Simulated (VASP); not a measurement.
# HgTe (P1) in VASP: a series of runs, part 2 of 2

VASP 6.6.1. Earlier steps stand in the parts before.

### 3 Single point, r2SCAN

Input file POSCAR:

```
HgTe
1.0
    4.6424429264      0.0059962511     -0.0007900577
   -2.3160285574      3.9718876761     -0.0128835687
   -0.0017688822     -0.0343290411     10.3483959056
Hg Te
3 3
Direct
    0.2920638526      0.2804832855     -0.0052256170
   -0.0067127915      0.6882725867      0.6532619996
    0.7269363640     -0.0221242107      0.3383654017
    0.4869528383      0.4755015998      0.4779970441
   -0.0017552248      0.5183156589      0.1756623985
    0.4991542618     -0.0173562254      0.8372897504
```

Input file INCAR.step1:

```
SYSTEM = HgTe
PREC = Accurate ; ENCUT = 520
ISMEAR = 0 ; SIGMA = 0.02
LREAL = .FALSE. ; LASPH = .TRUE.
NELM = 80 ; NBANDS = 36
GGA = PE ; ALGO = Normal
EDIFF = 1E-4 ; LWAVE = .TRUE.
LCHARG = .FALSE. ; LUSENCCL = .FALSE.
```

Input file INCAR.step2:

```
SYSTEM = HgTe
PREC = Accurate ; ENCUT = 520
EDIFF = 1E-6 ; ISMEAR = 0
SIGMA = 0.02 ; LREAL = .FALSE.
LASPH = .TRUE. ; NELM = 80
ALGO = Normal ; ISIF = 2
LWAVE = .FALSE. ; LCHARG = .FALSE.
METAGGA = R2SCAN ; LMIXTAU = .TRUE.
NBANDS = 36 ; ISTART = 1
LUSENCCL = .FALSE.
```

Input file KPOINTS:

```
regular mesh
0
G
  6 6 4
  0 0 0
```

Potentials or basis: VASP PAW PBE potentials, release 64 (Hg, Te).

Run with:

```
$ cat potpaw_PBE.64/Hg/POTCAR potpaw_PBE.64/Te/POTCAR > POTCAR
$ cp INCAR.step1 INCAR
$ mpirun -np 1 vasp_std > vasp.out
$ cp INCAR.step2 INCAR
$ mpirun -np 1 vasp_std > vasp.out
```

OUTCAR:

```text
SYSTEM = HgTe
   PREC = Accurate
   ENCUT = 520
   EDIFF = 1E-6
   ISMEAR = 0
   LREAL = .FALSE.
   LASPH = .TRUE.
   NELM = 80
   ISIF = 2
   METAGGA = R2SCAN
   ISTART = 1

 ion  position               nearest neighbor table
   1  0.292  0.280  0.995-   6 2.60   5 2.84   6 3.31   5 3.44   5 3.59   6 3.60
   2  0.993  0.688  0.653-   4 2.73   6 2.78   4 3.43   6 3.46   4 3.66   6 3.72
   3  0.727  0.978  0.338-   4 2.47   5 2.74   4 3.33   5 3.39   5 3.39   4 3.41
   4  0.487  0.476  0.478-   3 2.47   2 2.73   3 3.33   3 3.41   2 3.43   2 3.66
   5  0.998  0.518  0.176-   3 2.74   1 2.84   3 3.39   3 3.39   1 3.44   1 3.59
   6  0.499  0.983  0.837-   1 2.60   2 2.78   1 3.31   2 3.46   1 3.60   2 3.72

  LATTYP: Found a triclinic cell.
 ALAT       =     8.0272337998
 B/A-ratio  =     0.5783370688
 C/A-ratio  =     1.2891680067
 COS(alpha) =     0.0003453970
 COS(beta)  =     0.0035965785
 COS(gamma) =     0.8687923703

  Lattice vectors:

 A1 = (   6.9688572954,   3.9838801783,  -0.0144636841)
 A2 = (   4.6424429264,   0.0059962511,  -0.0007900577)
 A3 = (   0.0017688822,   0.0343290411, -10.3483959056)

Analysis of symmetry for initial positions (statically):
[... 187 lines left out ...]
 Fermi energy:         3.3523598049

 k-point     1 :       0.0000    0.0000    0.0000
  band No.  band energies     occupation
      1      -9.3879      2.00000
      2      -8.4816      2.00000
      3      -7.9080      2.00000
      4      -4.7154      2.00000
      5      -4.4377      2.00000
      6      -4.3683      2.00000
[... 925 lines left out ...]
     35       9.3850      0.00000
     36      10.0364      0.00000

 [... further k-points ...]

------------------------ aborting loop because EDIFF is reached ----------------------------------------

  FORCE on cell =-STRESS in cart. coord.  units (eV):
  Direction    XX          YY          ZZ          XY          YZ          ZX
  --------------------------------------------------------------------------------------
  -------------------------------------------------------------------------------------
  Total        1.0245307      4.5272354      2.5801455     -0.6295643     -2.7536638     -0.8708304
  in kB        8.5960085     37.9843720     21.6479146     -5.2821650    -23.1037664     -7.3064340
  external PRESSURE =      22.7427650 kB  Pullay stress =       0.0000000 kB

 VOLUME and BASIS-vectors are now :
 -----------------------------------------------------------------------------
  energy-cutoff  :      520.00
  volume of cell :      190.96
      direct lattice vectors                 reciprocal lattice vectors
     4.642442926  0.005996251 -0.000790058     0.215241799  0.125510093  0.000453150
    -2.316028557  3.971887676 -0.012883569    -0.000324806  0.251582767  0.000834527
    -0.001768882 -0.034329041 10.348395906     0.000016028  0.000322798  0.096634408

 POSITION                                       TOTAL-FORCE (eV/Angst)
 -----------------------------------------------------------------------------------
      0.70452      1.08165     10.29047        -0.909317      0.677161      0.934704
      3.01606      2.71727      6.75056         0.193308     -0.002114      0.349908
      1.10937      3.87676      3.48837        -0.242095      2.062026     -1.696406
      1.15853      1.87515      4.93999         0.058320     -1.722243      1.900466
      3.43355      2.05865      1.81036         0.524626     -0.568774     -0.542244
      0.03998      3.87720      8.65155         0.375158     -0.446057     -0.946428
 -----------------------------------------------------------------------------------
    total drift:                               -0.000336     -0.000974      0.000536

  FREE ENERGIE OF THE ION-ELECTRON SYSTEM (eV)
  ---------------------------------------------------
  free  energy   TOTEN  =      -224.7960795441 eV

  energy  without entropy=     -224.7960795441  energy(sigma->0) =     -224.79607954
```

OSZICAR.step1:

```text
N       E                     dE             d eps       ncg     rms          rms(c)
DAV:   1     0.355108993557E+03    0.35511E+03   -0.23726E+04  5472   0.131E+03
DAV:   2     0.100032300120E+02   -0.34511E+03   -0.33267E+03  5848   0.301E+02
DAV:   3    -0.105595454818E+02   -0.20563E+02   -0.20382E+02  6524   0.714E+01
DAV:   4    -0.108589330418E+02   -0.29939E+00   -0.29893E+00  6556   0.757E+00
DAV:   5    -0.108624920056E+02   -0.35590E-02   -0.35589E-02  6088   0.897E-01    0.130E+01
DAV:   6    -0.100934885381E+02    0.76900E+00   -0.19522E+00  5848   0.115E+01    0.103E+01
DAV:   7    -0.100732378832E+02    0.20251E-01   -0.63564E-01  5888   0.341E+00    0.317E+00
DAV:   8    -0.100663147515E+02    0.69231E-02   -0.75468E-02  5784   0.213E+00    0.113E+00
DAV:   9    -0.100664478514E+02   -0.13310E-03   -0.83953E-03  5976   0.725E-01    0.282E-01
DAV:  10    -0.100662107276E+02    0.23712E-03   -0.12535E-03  5784   0.290E-01    0.768E-02
DAV:  11    -0.100662386436E+02   -0.27916E-04   -0.37312E-04  5208   0.123E-01
   1 F= -.10066239E+02 E0= -.10066239E+02  d E =-.201869E-14
```

Wall time 8.6 min (1 × NVIDIA H100 80GB with 1 thread of Intel Xeon Platinum 8481C at 2.70GHz (Sapphire Rapids), shared host); peak memory 1.6 GiB.

Results:

```
Free energy            : -224.7961 eV
Pressure               : 2.3 GPa
Largest force          : 2.681 eV/Å
Band gap on the k mesh : 0.59 eV (least direct gap 1.22 eV)
```

Forces on the atoms (eV/Å):
```
Hg  -0.909  0.677  0.935
Hg   0.193 -0.002  0.350
Hg  -0.242  2.062 -1.696
Te   0.058 -1.722  1.900
Te   0.525 -0.569 -0.542
Te   0.375 -0.446 -0.946
```

Stress tensor (GPa, compression positive):
```
 0.86 -0.53 -0.73
-0.53  3.80 -2.31
-0.73 -2.31  2.16
```

Levels at points of the mesh, in eV from the valence-band top:
```csv
k point,band 25,band 26,band 27,band 28,band 29,band 30
"(0.00, 0.00, 0.00)",-0.31,-0.17,-0.10,1.12,2.43,2.79
"(0.50, 0.00, 0.00)",-1.22,-0.97,-0.81,0.59,1.91,2.17
"(0.00, 0.50, 0.00)",-1.44,-1.08,-0.69,1.01,1.85,2.07
"(0.50, 0.50, 0.00)",-1.33,-1.07,-0.79,0.88,1.85,2.26
"(0.00, 0.00, 0.50)",-0.35,-0.19,0.00,1.85,1.95,2.59
"(0.50, 0.00, 0.50)",-1.85,-1.06,-0.61,1.50,1.57,2.73
"(0.00, 0.50, 0.50)",-1.96,-0.87,-0.77,1.13,1.90,2.62
"(0.50, 0.50, 0.50)",-1.88,-0.98,-0.65,1.36,1.84,2.46
```

Caveat: the PAW data sets were made with another functional, which shifts forces and pressure a little; spin-orbit coupling is left out, which moves the levels of the heavy elements. A k mesh can miss the band edges.
